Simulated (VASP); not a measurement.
# TaTi3 in VASP: a series of runs

Runs on TaTi3. Level: PBEsol. Tasks: single point.

Everything below comes from runs of VASP 6.6.1. Logs are shortened: lines on timing, memory, paths and dates and some standing lists are left out, and cuts for length are marked.

### Step 1. The cell of the first run

Symmetry: Fm-3m, No. 225, cubic system. Conventional cell: a = 6.533 Å, b = 6.533 Å, c = 6.533 Å, α = 90.00°, β = 90.00°, γ = 90.00°. Within 3.7 Å of Ti (site symmetry -43m) lie 10 Ti at 2.83 to 3.27 Å and 4 Ta at 2.83 Å. Ti (site symmetry m-3m) has 8 Ti at 2.83 Å and 6 Ta at 3.27 Å within 3.7 Å. Within 3.7 Å of Ta (site symmetry m-3m) lie 14 Ti at 2.83 to 3.27 Å.

### Step 2. Single point, PBEsol

INCAR reads:

```
SYSTEM = TaTi3
PREC = Accurate
ENCUT = 520
EDIFF = 1E-6
ISMEAR = -1
SIGMA = 0.1
LREAL = .FALSE.
LASPH = .TRUE.
NELM = 100
ALGO = Normal
ISIF = 2
LWAVE = .FALSE.
LCHARG = .FALSE.
GGA = PS
NBANDS = 32
```

KPOINTS reads:

```
regular mesh
0
G
  9 9 9
  0 0 0
```

POSCAR reads:

```
TaTi3
1.0
    0.0000000000      3.2665280000      3.2665280000
    3.2665280000      0.0000000000      3.2665280000
    3.2665280000      3.2665280000      0.0000000000
Ti Ta
3 1
Direct
    0.2500000000      0.2500000000      0.2500000000
    0.7500000000      0.7500000000      0.7500000000
    0.5000000000      0.5000000000      0.5000000000
    0.0000000000      0.0000000000      0.0000000000
```

Potentials or basis: VASP PAW PBE potentials, release 64 (Ti_sv, Ta_pv).

Started as:

```bash
> cat potpaw_PBE.64/Ti_sv/POTCAR potpaw_PBE.64/Ta_pv/POTCAR > POTCAR
> mpirun -np 1 vasp_std > vasp.out
```

OUTCAR:

```text
SYSTEM = TaTi3
   PREC = Accurate
   ENCUT = 520
   EDIFF = 1E-6
   ISMEAR = -1
   LREAL = .FALSE.
   LASPH = .TRUE.
   NELM = 100
   ISIF = 2
   GGA = PS

 ion  position               nearest neighbor table
   1  0.250  0.250  0.250-   4 2.83   4 2.83   4 2.83   3 2.83   4 2.83   3 2.83   3 2.83   3 2.83

   2  0.750  0.750  0.750-   3 2.83   3 2.83   3 2.83   3 2.83   4 2.83   4 2.83   4 2.83   4 2.83

   3  0.500  0.500  0.500-   1 2.83   1 2.83   1 2.83   1 2.83   2 2.83   2 2.83   2 2.83   2 2.83

   4  0.000  0.000  0.000-   2 2.83   2 2.83   2 2.83   1 2.83   2 2.83   1 2.83   1 2.83   1 2.83

  LATTYP: Found a face centered cubic cell.
 ALAT       =     6.5330560000

  Lattice vectors:

 A1 = (   0.0000000000,   3.2665280000,   3.2665280000)
 A2 = (   3.2665280000,   0.0000000000,   3.2665280000)
 A3 = (   3.2665280000,   3.2665280000,   0.0000000000)

Analysis of symmetry for initial positions (statically):
=====================================================================
 Subroutine PRICEL returns:
 Original cell was already a primitive cell.

 Routine SETGRP: Setting up the symmetry group for a
 face centered cubic supercell.

 Subroutine GETGRP returns: Found 48 space group operations
 (whereof 48 operations were pure point group operations)
 out of a pool of 48 trial point group operations.

The static configuration has the point symmetry O_h .

Analysis of symmetry for dynamics (positions and initial velocities):
=====================================================================
 Subroutine PRICEL returns:
 Original cell was already a primitive cell.

 Routine SETGRP: Setting up the symmetry group for a
 face centered cubic supercell.

 Subroutine GETGRP returns: Found 48 space group operations
 (whereof 48 operations were pure point group operations)
 out of a pool of 48 trial point group operations.

The dynamic configuration has the point symmetry O_h .

 Subroutine INISYM returns: Found 48 space group operations
 (whereof 48 operations are pure point group operations),
 and found     1 'primitive' translations

----------------------------------------------------------------------------------------

                                     Primitive cell

  volume of cell :      69.7090

  direct lattice vectors                    reciprocal lattice vectors
     0.000000000  3.266528000  3.266528000    -0.153067722  0.153067722  0.153067722
     3.266528000  0.000000000  3.266528000     0.153067722 -0.153067722  0.153067722
     3.266528000  3.266528000  0.000000000     0.153067722  0.153067722 -0.153067722

  length of vectors
     4.619568199  4.619568199  4.619568199     0.265121072  0.265121072  0.265121072

  position of ions in fractional coordinates (direct lattice)
     0.250000000  0.250000000  0.250000000
     0.750000000  0.750000000  0.750000000
     0.500000000  0.500000000  0.500000000
     0.000000000  0.000000000  0.000000000

  ion indices of the primitive-cell ions
   primitive index   ion index
                 1           1
                 2           2
                 3           3
                 4           4

----------------------------------------------------------------------------------------

 KPOINTS: regular mesh

Automatic generation of k-mesh.
 Grid dimensions read from file:
 generate k-points for:    9    9    9

 Generating k-lattice:

  Cartesian coordinates                     Fractional coordinates (reciprocal lattice)
    -0.017007525  0.017007525  0.017007525     0.111111111  0.000000000  0.000000000
     0.017007525 -0.017007525  0.017007525     0.000000000  0.111111111  0.000000000
     0.017007525  0.017007525 -0.017007525     0.000000000  0.000000000  0.111111111

  Length of vectors
     0.029457897  0.029457897  0.029457897

  Shift w.r.t. Gamma in fractional coordinates (k-lattice)
     0.000000000  0.000000000  0.000000000

 Subroutine IBZKPT returns following result:
 ===========================================

 Found     35 irreducible k-points:

 Following reciprocal coordinates:
            Coordinates               Weight
  0.000000  0.000000  0.000000      1.000000
  0.111111  0.000000  0.000000      8.000000
  0.222222  0.000000  0.000000      8.000000
  0.333333  0.000000  0.000000      8.000000
  0.444444  0.000000  0.000000      8.000000
  0.111111  0.111111  0.000000      6.000000
[... 16 lines left out ...]
 -0.333333  0.333333  0.000000     12.000000
  0.444444  0.444444  0.000000      6.000000
 [... further k-points ...]
   k-points           NKPTS =     35   k-points in BZ     NKDIM =     35   number of bands    NBANDS=     32
   number of dos      NEDOS =    301   number of ions     NIONS =      4
   total plane-waves  NPLWV =  46656
   dimension x,y,z NGX =    36 NGY =   36 NGZ =   36
   dimension x,y,z NGXF=    72 NGYF=   72 NGZF=   72
   ions per type =               3   1
   NGX,Y,Z   is equivalent  to a cutoff of  12.96, 12.96, 12.96 a.u.
   NGXF,Y,Z  is equivalent  to a cutoff of  25.91, 25.91, 25.91 a.u.
 SYSTEM =  TaTi3
   PREC   = accura    normal or accurate (medium, high low for compatibility)
   ISTART =      0    job   : 0-new  1-cont  2-samecut
   ICHARG =      2    charge: 1-file 2-atom 10-const
   ISPIN  =      1    spin polarized calculation?
   LNONCOLLINEAR =      F non collinear calculations
   LSORBIT =      F    spin-orbit coupling
   LASPH  =      T    aspherical Exc in radial PAW
   ENCUT  =  520.0 eV  38.22 Ry    6.18 a.u.   8.59  8.59  8.59*2*pi/ulx,y,z
   NELM   =    100;   NELMIN=  2; NELMDL= -5     # of ELM steps
   EDIFF  = 0.1E-05   stopping-criterion for ELM
   LREAL  =      F    real-space projection
   EDIFFG = 0.1E-04   stopping-criterion for IOM
   NSW    =      0    number of steps for IOM
   IBRION =     -1    ionic relax: 0-MD 1-quasi-New 2-CG
   NFREE  =      0    steps in history (QN), initial steepest desc. (CG)
   ISIF   =      2    stress and relaxation
   ISYM   =      2    0-nonsym 1-usesym 2-fastsym
   POTIM  = 0.5000    time-step for ionic-motion
   TEBEG  =    0.0;   TEEND  =   0.0 temperature during run
   PSTRESS=    0.0 pullay stress
   NELECT =      47.0000    total number of electrons
   NUPDOWN=      -1.0000    fix difference up-down
   EMIN   =  10.00;   EMAX   =-10.00  energy-range for DOS
   EFERMI =   0.00;   METHOD = LEGACY
   ISMEAR =    -1;   SIGMA  =   0.10  broadening in eV -4-tet -1-fermi 0-gaus
   EFERMI_NEDOS =   21; number of points for ismear=-14 and -15
   IALGO  =     38    algorithm
   IMIX   =      4    mixing-type and parameters
     AMIX     =   0.40;   BMIX     =  1.00
     AMIX_MAG =   1.60;   BMIX_MAG =  1.00
  volume/ion in A,a.u.               =      17.43       117.60
  Fermi-wavevector in a.u.,A,eV,Ry     =   1.435526  2.712751 28.038001  2.060735
  Thomas-Fermi vector in A             =   2.554815
   LORBIT       =      0    0 simple, 1 ext, 2 COOP (PROOUT), +10 PAW based schemes
   GGA     = PS    functional components
   LHFCALC =     F    Hartree Fock is set to
   AEXX    =    0.0000 exact exchange contribution
   IVDW    =     0    specifies the selected vdW correction
   LEPSILON=     F    determine dielectric tensor
   LRPA    =     F    only Hartree local field effects (RPA)
 non-spin polarized calculation
  energy-cutoff  :      520.00
  volume of cell :       69.71
 maximum number of plane-waves:      1893
   NGX = 17   NGY = 17   NGZ = 17

 number of electron      46.9999990 magnetization

 Free energy of the ion-electron system (eV)
  ---------------------------------------------------
  ext. energy  EPLUGINS =         0.00000000
  ---------------------------------------------------
  free energy    TOTEN  =       -37.30594735 eV

  energy without entropy =      -37.03413489  energy(sigma->0) =      -37.17004112

 E-fermi :   7.3464     XC(G=0): -11.9531

 val. band max:        7.3280652464   @ k =  -0.3333   0.4444   0.2222
 cond. band min:       7.3545042221   @ k =  -0.4444   0.2222   0.0000
 fundamental gap:      0.0264389758
 Fermi energy:         7.3463787614

 k-point     1 :       0.0000    0.0000    0.0000
  band No.  band energies     occupation
      1     -48.9881      2.00000
      2     -48.7018      2.00000
      3     -48.6955      2.00000
      4     -26.3320      2.00000
      5     -26.3320      2.00000
      6     -26.3320      2.00000
[... 24 lines left out ...]
     31      10.5734      0.00000
     32      11.5147      0.00000

 k-point     2 :       0.1111    0.0000    0.0000
  band No.  band energies     occupation
      1     -48.9861      2.00000
      2     -48.7029      2.00000
      3     -48.6964      2.00000
      4     -26.3344      2.00000
      5     -26.3344      2.00000
      6     -26.3335      2.00000
[... 24 lines left out ...]
     31      10.5549      0.00000
     32      11.1165      0.00000

 k-point     3 :       0.2222    0.0000    0.0000
  band No.  band energies     occupation
      1     -48.9810      2.00000
      2     -48.7058      2.00000
      3     -48.6990      2.00000
      4     -26.3403      2.00000
      5     -26.3403      2.00000
      6     -26.3361      2.00000
[... 24 lines left out ...]
     31      10.4966      0.00000
     32      10.4966      0.00000

 k-point     4 :       0.3333    0.0000    0.0000
  band No.  band energies     occupation
      1     -48.9750      2.00000
      2     -48.7089      2.00000
      3     -48.7023      2.00000
      4     -26.3469      2.00000
      5     -26.3469      2.00000
      6     -26.3355      2.00000
[... 24 lines left out ...]
     31      10.4083      0.00000
     32      10.4083      0.00000

 k-point     5 :       0.4444    0.0000    0.0000
  band No.  band energies     occupation
      1     -48.9709      2.00000
      2     -48.7108      2.00000
      3     -48.7047      2.00000
      4     -26.3511      2.00000
      5     -26.3511      2.00000
      6     -26.3319      2.00000
[... 584 lines left out ...]
     31      10.0892      0.00000
     32      10.2114      0.00000

 k-point    22 :      -0.4444    0.3333    0.0000
  band No.  band energies     occupation
      1     -48.9651      2.00000
      2     -48.7139      2.00000
      3     -48.7076      2.00000
      4     -26.3822      2.00000
      5     -26.3722      2.00000
      6     -26.3226      2.00000
[... 24 lines left out ...]
     31      10.1578      0.00000
     32      10.3497      0.00000

 k-point    23 :      -0.3333    0.3333    0.0000
  band No.  band energies     occupation
      1     -48.9658      2.00000
      2     -48.7113      2.00000
      3     -48.7096      2.00000
      4     -26.3723      2.00000
      5     -26.3565      2.00000
      6     -26.3386      2.00000
[... 24 lines left out ...]
     31      10.0877      0.00000
     32      10.5420      0.00000

 k-point    24 :       0.4444    0.4444    0.0000
  band No.  band energies     occupation
      1     -48.9650      2.00000
      2     -48.7162      2.00000
      3     -48.7055      2.00000
      4     -26.3930      2.00000
      5     -26.3930      2.00000
      6     -26.3045      2.00000
[... 24 lines left out ...]
     31      10.0060      0.00000
     32      10.1377      0.00000

 [... further k-points ...]

------------------------ aborting loop because EDIFF is reached ----------------------------------------

  FORCE on cell =-STRESS in cart. coord.  units (eV):
  Direction    XX          YY          ZZ          XY          YZ          ZX
  --------------------------------------------------------------------------------------
  -------------------------------------------------------------------------------------
  Total       -2.2732209     -2.2732209     -2.2732209     -0.0000000      0.0000000      0.0000000
  in kB      -52.2472063    -52.2472063    -52.2472063     -0.0000000      0.0000000      0.0000000
  external PRESSURE =     -52.2472063 kB  Pullay stress =       0.0000000 kB

 VOLUME and BASIS-vectors are now :
 -----------------------------------------------------------------------------
  energy-cutoff  :      520.00
  volume of cell :       69.71
      direct lattice vectors                 reciprocal lattice vectors
     0.000000000  3.266528000  3.266528000    -0.153067722  0.153067722  0.153067722
     3.266528000  0.000000000  3.266528000     0.153067722 -0.153067722  0.153067722
     3.266528000  3.266528000  0.000000000     0.153067722  0.153067722 -0.153067722

 POSITION                                       TOTAL-FORCE (eV/Angst)
 -----------------------------------------------------------------------------------
      1.63326      1.63326      1.63326         0.000000      0.000000      0.000000
      4.89979      4.89979      4.89979        -0.000000     -0.000000     -0.000000
      3.26653      3.26653      3.26653         0.000000     -0.000000     -0.000000
      0.00000      0.00000      0.00000         0.000000     -0.000000     -0.000000
 -----------------------------------------------------------------------------------
    total drift:                                0.000000      0.000000      0.000000

  FREE ENERGIE OF THE ION-ELECTRON SYSTEM (eV)
  ---------------------------------------------------
  free  energy   TOTEN  =       -37.3059473508 eV

  energy  without entropy=      -37.0341348921  energy(sigma->0) =      -37.17004112
```

It took 1.8 min on 1 thread of AMD EPYC 7R43 (Zen 3), shared host; peak memory 0.2 GiB.

What came out:

| Item | Value |
| --- | --- |
| Free energy | -37.3059 eV |
| Pressure | -5.2 GPa |
| Band gap on the k mesh | zero (an odd number of electrons rules out a gap without spin polarisation) |

Levels at points of the mesh, in eV from the Fermi level:
| k point | band 21 | band 22 | band 23 | band 24 | band 25 | band 26 | band 27 | band 28 |
| --- | --- | --- | --- | --- | --- | --- | --- | --- |
| (0.00, 0.00, 0.00) | -1.09 | -0.50 | -0.50 | -0.50 | 0.93 | 0.93 | 0.93 | 2.78 |

Caveat: the cell stands under tension; the PAW data sets were made with another functional, which shifts forces and pressure a little; spin-orbit coupling is left out, which moves the levels of the heavy elements.

### Step 3. Single point, PBEsol

This run uses another cell than the first one, of 17.08 Å³/atom.

INCAR reads:

```
SYSTEM = TaTi3
PREC     = Accurate       ! precision mode
ENCUT    = 520            ! plane-wave cutoff, eV
EDIFF    = 1E-6           ! SCF threshold, eV
ISMEAR   = -1             ! smearing method
SIGMA    = 0.1            ! smearing width, eV
LREAL    = .False.        ! projectors in reciprocal space
LASPH    = .True.         ! aspherical terms in the spheres
NELM     = 80             ! most SCF steps
ALGO     = Normal         ! electronic algorithm
ISIF     = 2              ! what is computed and relaxed
LWAVE    = .False.        ! write WAVECAR
LCHARG   = .False.        ! write CHGCAR
GGA      = PS             ! functional
NBANDS   = 32             ! bands
```

KPOINTS reads:

```
Automatic mesh
0
Gamma
  9 9 9
  0 0 0
```

POSCAR reads:

```
TaTi3
1.0
    0.0000000000      3.2338627200      3.2665280000
    3.2338627200      0.0000000000      3.2665280000
    3.2338627200      3.2338627200      0.0000000000
Ti Ta
3 1
Direct
    0.2500000000      0.2500000000      0.2500000000
    0.7500000000      0.7500000000      0.7500000000
    0.5000000000      0.5000000000      0.5000000000
    0.0000000000      0.0000000000      0.0000000000
```

Potentials or basis: VASP PAW PBE potentials, release 64 (Ti_sv, Ta_pv).

Started as:

```bash
> cat potpaw_PBE.64/Ti_sv/POTCAR potpaw_PBE.64/Ta_pv/POTCAR > POTCAR
> mpirun -np 1 vasp_std > vasp.out
```

OUTCAR:

```text
SYSTEM = TaTi3
   PREC = Accurate
   ENCUT = 520
   EDIFF = 1E-6
   ISMEAR = -1
   LREAL = .False.
   LASPH = .True.
   NELM = 80
   ISIF = 2
   GGA = PS

 ion  position               nearest neighbor table
   1  0.250  0.250  0.250-   4 2.81   4 2.81   3 2.81   4 2.81   3 2.81   3 2.81   4 2.81   3 2.81

   2  0.750  0.750  0.750-   3 2.81   3 2.81   3 2.81   4 2.81   4 2.81   4 2.81   3 2.81   4 2.81

   3  0.500  0.500  0.500-   1 2.81   1 2.81   1 2.81   2 2.81   2 2.81   2 2.81   1 2.81   2 2.81
                             4 3.23   4 3.23   4 3.23   4 3.23
   4  0.000  0.000  0.000-   2 2.81   2 2.81   1 2.81   2 2.81   1 2.81   1 2.81   2 2.81   1 2.81
                             3 3.23   3 3.23   3 3.23   3 3.23

  LATTYP: Found a body centered tetragonal cell.
 ALAT       =     4.5733725175
 C/A-ratio  =     1.4284985479

  Lattice vectors:

 A1 = (  -3.2338627200,   0.0000000000,   3.2665280000)
 A2 = (   3.2338627200,   0.0000000000,   3.2665280000)
 A3 = (   0.0000000000,   3.2338627200,  -3.2665280000)

Analysis of symmetry for initial positions (statically):
[... 178 lines left out ...]

 val. band max:        7.5415698066   @ k =   0.3333   0.2222   0.1111
 cond. band min:       7.5518485625   @ k =  -0.4444   0.0000   0.2222
 fundamental gap:      0.0102787559
 Fermi energy:         7.5455119867

 k-point     1 :       0.0000    0.0000    0.0000
  band No.  band energies     occupation
      1     -48.7414      2.00000
      2     -48.4497      2.00000
      3     -48.4444      2.00000
      4     -26.0956      2.00000
      5     -26.0931      2.00000
      6     -26.0931      2.00000
[... 829 lines left out ...]
     31      10.2952      0.00000
     32      10.4458      0.00000

 [... further k-points ...]

------------------------ aborting loop because EDIFF is reached ----------------------------------------

  FORCE on cell =-STRESS in cart. coord.  units (eV):
  Direction    XX          YY          ZZ          XY          YZ          ZX
  --------------------------------------------------------------------------------------
  -------------------------------------------------------------------------------------
  Total       -1.1712268     -1.1712268     -1.2423944      0.0000000      0.0000000     -0.0000000
  in kB      -27.4657873    -27.4657873    -29.1346982      0.0000000      0.0000000     -0.0000000
  external PRESSURE =     -28.0220909 kB  Pullay stress =       0.0000000 kB

 VOLUME and BASIS-vectors are now :
 -----------------------------------------------------------------------------
  energy-cutoff  :      520.00
  volume of cell :       68.32
      direct lattice vectors                 reciprocal lattice vectors
     0.000000000  3.233862720  3.266528000    -0.154613861  0.154613861  0.153067722
     3.233862720  0.000000000  3.266528000     0.154613861 -0.154613861  0.153067722
     3.233862720  3.233862720  0.000000000     0.154613861  0.154613861 -0.153067722

 POSITION                                       TOTAL-FORCE (eV/Angst)
 -----------------------------------------------------------------------------------
      1.61693      1.61693      1.63326         0.000000      0.000000      0.000000
      4.85079      4.85079      4.89979         0.000000     -0.000000     -0.000000
      3.23386      3.23386      3.26653        -0.000000     -0.000000      0.000000
      0.00000      0.00000      0.00000        -0.000000     -0.000000     -0.000000
 -----------------------------------------------------------------------------------
    total drift:                                0.000000      0.000000      0.000000

  FREE ENERGIE OF THE ION-ELECTRON SYSTEM (eV)
  ---------------------------------------------------
  free  energy   TOTEN  =       -37.3400297004 eV

  energy  without entropy=      -37.0746338572  energy(sigma->0) =      -37.20733178
```

stdout:

```text
POSCAR found type information on POSCAR TiTa
 POSCAR found :  2 types and       4 ions
 scaLAPACK will be used
 -----------------------------------------------------------------------------
|                                                                             |
|                                                                             |
|     You enforced a specific xc type in the INCAR file but a different       |
|     I HOPE YOU KNOW WHAT YOU ARE DOING!                                     |
|                                                                             |
 -----------------------------------------------------------------------------

 LDA part: xc-table for (Slater+PW92), standard interpolation
 POSCAR, INCAR and KPOINTS ok, starting setup
 FFT: planning ... GRIDC
 FFT: planning ... GRID_SOFT
 FFT: planning ... GRID
 WAVECAR not read
 entering main loop
```

Run time: 3.6 min. Hardware: 1 thread of AMD EPYC 7R43 (Zen 3), shared host; peak memory 0.27 GiB.

What came out:

```yaml
Free_energy: -37.3400 eV
Pressure: -2.8 GPa
Band_gap_on_the_k_mesh: zero (an odd number of electrons rules out a gap without spin polarisation)
```

Caveat: the PAW data sets were made with another functional, which shifts forces and pressure a little; spin-orbit coupling is left out, which moves the levels of the heavy elements.

The gap in the log of VASP goes by the Fermi energy; the results here count the filled bands.